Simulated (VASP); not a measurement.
# NaSrHfNbO6 in VASP: further runs

Runs on NaSrHfNbO6. Level: PBE. Tasks: single point.

Everything below comes from runs of VASP 6.6.1. Logs are shortened: lines on timing, memory, paths and dates and some standing lists are left out, and cuts for length are marked.

## Step 1: The cell of the first run

Symmetry: F-43m, No. 216, cubic system. The conventional cell has a = 8.243 Å, b = 8.243 Å, c = 8.243 Å, α = 90.00°, β = 90.00°, γ = 90.00°. Within 3.8 Å of Na (site symmetry -43m) lie 12 O at 2.91 Å and 4 Nb at 3.57 Å and 4 Hf at 3.57 Å. Within 3.8 Å of Sr (site symmetry -43m) lie 12 O at 2.91 Å and 4 Hf at 3.57 Å and 4 Nb at 3.57 Å. Hf (site symmetry -43m) has 6 O at 2.11 Å within 2.8 Å. Nb (site symmetry -43m) has 6 O at 2.01 Å within 2.7 Å. O (site symmetry 2mm) has 1 Nb at 2.01 Å and 1 Hf at 2.11 Å within 2.7 Å.

## Step 2: Single point, PBE (strain +1.0%)

Contents of INCAR:

```
SYSTEM = NaSrHfNbO6
PREC     = Accurate       ! precision mode
ENCUT    = 520            ! plane-wave cutoff, eV
EDIFF    = 1E-6           ! SCF threshold, eV
ISMEAR   = 0              ! smearing method
SIGMA    = 0.01           ! smearing width, eV
LREAL    = .FALSE.        ! projectors in reciprocal space
LASPH    = .TRUE.         ! aspherical terms in the spheres
NELM     = 100            ! most SCF steps
ALGO     = Normal         ! electronic algorithm
ISIF     = 2              ! what is computed and relaxed
LWAVE    = .FALSE.        ! write WAVECAR
LCHARG   = .FALSE.        ! write CHGCAR
GGA      = PE             ! functional
NBANDS   = 49             ! bands
LUSENCCL = .FALSE.
```

Contents of KPOINTS:

```
Automatic mesh
0
G
  4 4 4
  0 0 0
```

Contents of POSCAR:

```
NaSrHfNbO6
1.0
    0.0000000000      4.1216916987      4.1216916987
    4.1216916987      0.0000000000      4.1216916987
    4.1216916987      4.1216916987      0.0000000000
Na Sr Hf Nb O
1 1 1 1 6
Direct
    0.7500000000      0.7500000000      0.7500000000
    0.2500000000      0.2500000000      0.2500000000
    0.0000000000      0.0000000000      0.0000000000
    0.5000000000      0.5000000000      0.5000000000
    0.7444121598      0.2555878402      0.2555878402
    0.2555878402      0.7444121598      0.7444121598
    0.7444121598      0.7444121598      0.2555878402
    0.2555878402      0.2555878402      0.7444121598
    0.2555878402      0.7444121598      0.2555878402
    0.7444121598      0.2555878402      0.7444121598
```

Potentials or basis: VASP PAW PBE potentials, release 64 (Na_pv, Sr_sv, Hf_pv, Nb_sv, O).

Command:

```
$ cat potpaw_PBE.64/Na_pv/POTCAR potpaw_PBE.64/Sr_sv/POTCAR potpaw_PBE.64/Hf_pv/POTCAR potpaw_PBE.64/Nb_sv/POTCAR potpaw_PBE.64/O/POTCAR > POTCAR
$ mpirun -np 1 vasp_std > vasp.out
```

OUTCAR:

```text
SYSTEM = NaSrHfNbO6
   PREC = Accurate
   ENCUT = 520
   EDIFF = 1E-6
   ISMEAR = 0
   LREAL = .FALSE.
   LASPH = .TRUE.
   NELM = 100
   ISIF = 2
   GGA = PE

 ion  position               nearest neighbor table
   1  0.750  0.750  0.750-
   2  0.250  0.250  0.250-   5 2.91   8 2.91   9 2.91   6 2.91   8 2.91  10 2.91   6 2.91   7 2.91
                             9 2.91   5 2.91   7 2.91  10 2.91   3 3.57   3 3.57   4 3.57   3 3.57
   3  0.000  0.000  0.000-   5 2.11   6 2.11   7 2.11   8 2.11   9 2.11  10 2.11   2 3.57   2 3.57
                             2 3.57   2 3.57
   4  0.500  0.500  0.500-   5 2.01   6 2.01   7 2.01   8 2.01   9 2.01  10 2.01   2 3.57   2 3.57
                             2 3.57   2 3.57
   5  0.744  0.256  0.256-   4 2.01   3 2.11   2 2.91   2 2.91
   6  0.256  0.744  0.744-   4 2.01   3 2.11   2 2.91   2 2.91
   7  0.744  0.744  0.256-   4 2.01   3 2.11   2 2.91   2 2.91
   8  0.256  0.256  0.744-   4 2.01   3 2.11   2 2.91   2 2.91
   9  0.256  0.744  0.256-   4 2.01   3 2.11   2 2.91   2 2.91
  10  0.744  0.256  0.744-   4 2.01   3 2.11   2 2.91   2 2.91

  LATTYP: Found a face centered cubic cell.
 ALAT       =     8.2433833974

  Lattice vectors:

 A1 = (   0.0000000000,   4.1216916987,   4.1216916987)
 A2 = (   4.1216916987,   0.0000000000,   4.1216916987)
 A3 = (   4.1216916987,   4.1216916987,   0.0000000000)

Analysis of symmetry for initial positions (statically):
=====================================================================
 Subroutine PRICEL returns:
 Original cell was already a primitive cell.

 Routine SETGRP: Setting up the symmetry group for a
 face centered cubic supercell.

 Subroutine GETGRP returns: Found 24 space group operations
 (whereof 24 operations were pure point group operations)
 out of a pool of 48 trial point group operations.

The static configuration has the point symmetry T_d .

Analysis of symmetry for dynamics (positions and initial velocities):
=====================================================================
 Subroutine PRICEL returns:
 Original cell was already a primitive cell.

 Routine SETGRP: Setting up the symmetry group for a
 face centered cubic supercell.

 Subroutine GETGRP returns: Found 24 space group operations
 (whereof 24 operations were pure point group operations)
 out of a pool of 48 trial point group operations.

The dynamic configuration has the point symmetry T_d .

 Subroutine INISYM returns: Found 24 space group operations
 (whereof 24 operations are pure point group operations),
 and found     1 'primitive' translations

----------------------------------------------------------------------------------------

                                     Primitive cell

  volume of cell :     140.0414

  direct lattice vectors                    reciprocal lattice vectors
     0.000000000  4.121691699  4.121691699    -0.121309413  0.121309413  0.121309413
     4.121691699  0.000000000  4.121691699     0.121309413 -0.121309413  0.121309413
     4.121691699  4.121691699  0.000000000     0.121309413  0.121309413 -0.121309413

  length of vectors
     5.828952300  5.828952300  5.828952300     0.210114067  0.210114067  0.210114067

  position of ions in fractional coordinates (direct lattice)
     0.750000000  0.750000000  0.750000000
     0.250000000  0.250000000  0.250000000
     0.000000000  0.000000000  0.000000000
     0.500000000  0.500000000  0.500000000
     0.744412160  0.255587840  0.255587840
     0.255587840  0.744412160  0.744412160
     0.744412160  0.744412160  0.255587840
     0.255587840  0.255587840  0.744412160
     0.255587840  0.744412160  0.255587840
     0.744412160  0.255587840  0.744412160

  ion indices of the primitive-cell ions
   primitive index   ion index
                 1           1
                 2           2
                 3           3
                 4           4
                 5           5
                 6           6
                 7           7
                 8           8
                 9           9
                10          10

----------------------------------------------------------------------------------------

 KPOINTS: Automatic mesh

Automatic generation of k-mesh.
 Grid dimensions read from file:
 generate k-points for:    4    4    4

 Generating k-lattice:

  Cartesian coordinates                     Fractional coordinates (reciprocal lattice)
    -0.030327353  0.030327353  0.030327353     0.250000000  0.000000000  0.000000000
     0.030327353 -0.030327353  0.030327353     0.000000000  0.250000000  0.000000000
     0.030327353  0.030327353 -0.030327353     0.000000000  0.000000000  0.250000000

  Length of vectors
     0.052528517  0.052528517  0.052528517

  Shift w.r.t. Gamma in fractional coordinates (k-lattice)
     0.000000000  0.000000000  0.000000000

 Subroutine IBZKPT returns following result:
 ===========================================

 Found      8 irreducible k-points:

 Following reciprocal coordinates:
            Coordinates               Weight
  0.000000  0.000000  0.000000      1.000000
  0.250000  0.000000  0.000000      8.000000
  0.500000  0.000000  0.000000      4.000000
  0.250000  0.250000  0.000000      6.000000
  0.500000  0.250000  0.000000     24.000000
 -0.250000  0.250000  0.000000     12.000000
  0.500000  0.500000  0.000000      3.000000
 -0.250000  0.500000  0.250000      6.000000
   k-points           NKPTS =      8   k-points in BZ     NKDIM =      8   number of bands    NBANDS=     49
   number of dos      NEDOS =    301   number of ions     NIONS =     10
   total plane-waves  NPLWV = 110592
   dimension x,y,z NGX =    48 NGY =   48 NGZ =   48
   dimension x,y,z NGXF=    96 NGYF=   96 NGZF=   96
   ions per type =               1   1   1   1   6
   NGX,Y,Z   is equivalent  to a cutoff of  13.69, 13.69, 13.69 a.u.
   NGXF,Y,Z  is equivalent  to a cutoff of  27.38, 27.38, 27.38 a.u.
 SYSTEM =  NaSrHfNbO6
   PREC   = accura    normal or accurate (medium, high low for compatibility)
   ISTART =      0    job   : 0-new  1-cont  2-samecut
   ICHARG =      2    charge: 1-file 2-atom 10-const
   ISPIN  =      1    spin polarized calculation?
   LNONCOLLINEAR =      F non collinear calculations
   LSORBIT =      F    spin-orbit coupling
   LASPH  =      T    aspherical Exc in radial PAW
   ENCUT  =  520.0 eV  38.22 Ry    6.18 a.u.  10.84 10.84 10.84*2*pi/ulx,y,z
   NELM   =    100;   NELMIN=  2; NELMDL= -5     # of ELM steps
   EDIFF  = 0.1E-05   stopping-criterion for ELM
   LREAL  =      F    real-space projection
[... 7 lines left out ...]
   TEBEG  =    0.0;   TEEND  =   0.0 temperature during run
   PSTRESS=    0.0 pullay stress
   NELECT =      76.0000    total number of electrons
   NUPDOWN=      -1.0000    fix difference up-down
   EMIN   =  10.00;   EMAX   =-10.00  energy-range for DOS
   EFERMI =   0.00;   METHOD = LEGACY
   ISMEAR =     0;   SIGMA  =   0.01  broadening in eV -4-tet -1-fermi 0-gaus
   EFERMI_NEDOS =   21; number of points for ismear=-14 and -15
   IALGO  =     38    algorithm
   IMIX   =      4    mixing-type and parameters
     AMIX     =   0.40;   BMIX     =  1.00
     AMIX_MAG =   1.60;   BMIX_MAG =  1.00
  volume/ion in A,a.u.               =      14.00        94.50
  Fermi-wavevector in a.u.,A,eV,Ry     =   1.335346  2.523438 24.261220  1.783149
  Thomas-Fermi vector in A             =   2.464057
   LORBIT       =      0    0 simple, 1 ext, 2 COOP (PROOUT), +10 PAW based schemes
   GGA     = PE    functional components
   LHFCALC =     F    Hartree Fock is set to
   AEXX    =    0.0000 exact exchange contribution
   IVDW    =     0    specifies the selected vdW correction
   LEPSILON=     F    determine dielectric tensor
   LRPA    =     F    only Hartree local field effects (RPA)
 non-spin polarized calculation
 Gauss-broadening in eV      SIGMA  =   0.01
  energy-cutoff  :      520.00
  volume of cell :      140.04
 maximum number of plane-waves:      3812
 NGX is ok and might be reduce to    48
   NGX = 21   NGY = 21   NGZ = 21

 number of electron      75.9999993 magnetization

 Free energy of the ion-electron system (eV)
  ---------------------------------------------------
  ext. energy  EPLUGINS =         0.00000000
  ---------------------------------------------------
  free energy    TOTEN  =       -82.21222370 eV

  energy without entropy =      -82.21222370  energy(sigma->0) =      -82.21222370

 E-fermi :   2.6642     XC(G=0): -10.2195

 val. band max:        2.4893600336   @ k =   0.0000   0.0000   0.0000
 cond. band min:       4.8985965969   @ k =   0.0000   0.0000   0.0000
 fundamental gap:      2.4092365633
 Fermi energy:         2.6642354726

 k-point     1 :       0.0000    0.0000    0.0000
  band No.  band energies     occupation
      1     -52.4345      2.00000
      2     -30.9863      2.00000
      3     -28.5286      2.00000
      4     -28.5286      2.00000
      5     -28.5286      2.00000
      6     -26.7918      2.00000
[... 41 lines left out ...]
     48       9.0333      0.00000
     49       9.4592      0.00000

 k-point     2 :       0.2500    0.0000    0.0000
  band No.  band energies     occupation
      1     -52.4345      2.00000
      2     -30.9864      2.00000
      3     -28.5281      2.00000
      4     -28.5281      2.00000
      5     -28.5280      2.00000
      6     -26.7931      2.00000
[... 41 lines left out ...]
     48       9.6804      0.00000
     49       9.7017      0.00000

 k-point     3 :       0.5000    0.0000    0.0000
  band No.  band energies     occupation
      1     -52.4345      2.00000
      2     -30.9866      2.00000
      3     -28.5276      2.00000
      4     -28.5276      2.00000
      5     -28.5274      2.00000
      6     -26.7944      2.00000
[... 41 lines left out ...]
     48       9.5075      0.00000
     49      10.5415      0.00000

 k-point     4 :       0.2500    0.2500    0.0000
  band No.  band energies     occupation
      1     -52.4345      2.00000
      2     -30.9865      2.00000
      3     -28.5289      2.00000
      4     -28.5289      2.00000
      5     -28.5272      2.00000
      6     -26.7939      2.00000
[... 41 lines left out ...]
     48       9.4120      0.00000
     49       9.4749      0.00000

 k-point     5 :       0.5000    0.2500    0.0000
  band No.  band energies     occupation
      1     -52.4345      2.00000
      2     -30.9867      2.00000
      3     -28.5286      2.00000
      4     -28.5284      2.00000
      5     -28.5276      2.00000
      6     -26.7934      2.00000
[... 41 lines left out ...]
     48       9.6947      0.00000
     49       9.7916      0.00000

 k-point     6 :      -0.2500    0.2500    0.0000
  band No.  band energies     occupation
      1     -52.4345      2.00000
      2     -30.9866      2.00000
      3     -28.5289      2.00000
      4     -28.5276      2.00000
      5     -28.5273      2.00000
      6     -26.7944      2.00000
[... 41 lines left out ...]
     48       9.6750      0.00000
     49      10.0493      0.00000

 k-point     7 :       0.5000    0.5000    0.0000
  band No.  band energies     occupation
      1     -52.4345      2.00000
      2     -30.9867      2.00000
      3     -28.5292      2.00000
      4     -28.5292      2.00000
      5     -28.5283      2.00000
      6     -26.7920      2.00000
[... 41 lines left out ...]
     48       9.6748      0.00000
     49       9.9899      0.00000

 k-point     8 :      -0.2500    0.5000    0.2500
  band No.  band energies     occupation
      1     -52.4345      2.00000
      2     -30.9867      2.00000
      3     -28.5294      2.00000
      4     -28.5281      2.00000
      5     -28.5278      2.00000
      6     -26.7946      2.00000
[... 41 lines left out ...]
     48       9.7995      0.00000
     49      10.2300      0.00000

------------------------ aborting loop because EDIFF is reached ----------------------------------------

  FORCE on cell =-STRESS in cart. coord.  units (eV):
  Direction    XX          YY          ZZ          XY          YZ          ZX
  --------------------------------------------------------------------------------------
  -------------------------------------------------------------------------------------
  Total       -5.9815309     -5.9815309     -5.9815309     -0.0000000     -0.0000000      0.0000000
  in kB      -68.4331337    -68.4331337    -68.4331337     -0.0000000     -0.0000000      0.0000000
  external PRESSURE =     -68.4331337 kB  Pullay stress =       0.0000000 kB

 VOLUME and BASIS-vectors are now :
 -----------------------------------------------------------------------------
  energy-cutoff  :      520.00
  volume of cell :      140.04
      direct lattice vectors                 reciprocal lattice vectors
     0.000000000  4.121691699  4.121691699    -0.121309413  0.121309413  0.121309413
     4.121691699  0.000000000  4.121691699     0.121309413 -0.121309413  0.121309413
     4.121691699  4.121691699  0.000000000     0.121309413  0.121309413 -0.121309413

 POSITION                                       TOTAL-FORCE (eV/Angst)
 -----------------------------------------------------------------------------------
      6.18254      6.18254      6.18254        -0.000000     -0.000000     -0.000000
      2.06085      2.06085      2.06085         0.000000     -0.000000     -0.000000
      0.00000      0.00000      0.00000        -0.000000     -0.000000     -0.000000
      4.12169      4.12169      4.12169        -0.000000     -0.000000     -0.000000
      2.10691      4.12169      4.12169        -0.125883     -0.000000     -0.000000
      6.13647      4.12169      4.12169         0.125883     -0.000000     -0.000000
      4.12169      4.12169      6.13647         0.000000     -0.000000      0.125883
      4.12169      4.12169      2.10691         0.000000     -0.000000     -0.125883
      4.12169      2.10691      4.12169         0.000000     -0.125883     -0.000000
      4.12169      6.13647      4.12169         0.000000      0.125883     -0.000000
 -----------------------------------------------------------------------------------
    total drift:                               -0.000000     -0.000000     -0.000000

  FREE ENERGIE OF THE ION-ELECTRON SYSTEM (eV)
  ---------------------------------------------------
  free  energy   TOTEN  =       -82.2122237043 eV

  energy  without entropy=      -82.2122237043  energy(sigma->0) =      -82.21222370
```

Wall time 18 s (1 × NVIDIA H100 80GB with 1 thread of AMD EPYC 7R13 (Zen 3), shared host); peak memory 1.4 GiB.

What came out:

| Item | Value |
| --- | --- |
| Free energy | -82.2122 eV |
| Pressure | -6.8 GPa |
| Largest force | 0.126 eV/Å |
| Band gap on the k mesh | 2.41 eV, direct |

Forces in eV/Å, atoms in the order of the input:
```
Na   0.000  0.000  0.000
Sr   0.000  0.000  0.000
Hf   0.000  0.000  0.000
Nb   0.000  0.000  0.000
O   -0.126  0.000  0.000
O    0.126  0.000  0.000
O    0.000  0.000  0.126
O    0.000  0.000 -0.126
O    0.000 -0.126  0.000
O    0.000  0.126  0.000
```

Caveat: the cell differs from its parent crystal (strain +1.0%); spin-orbit coupling is left out, which moves the levels of the heavy elements. A k mesh can miss the band edges.

(Part 1 of 2 ends here.)
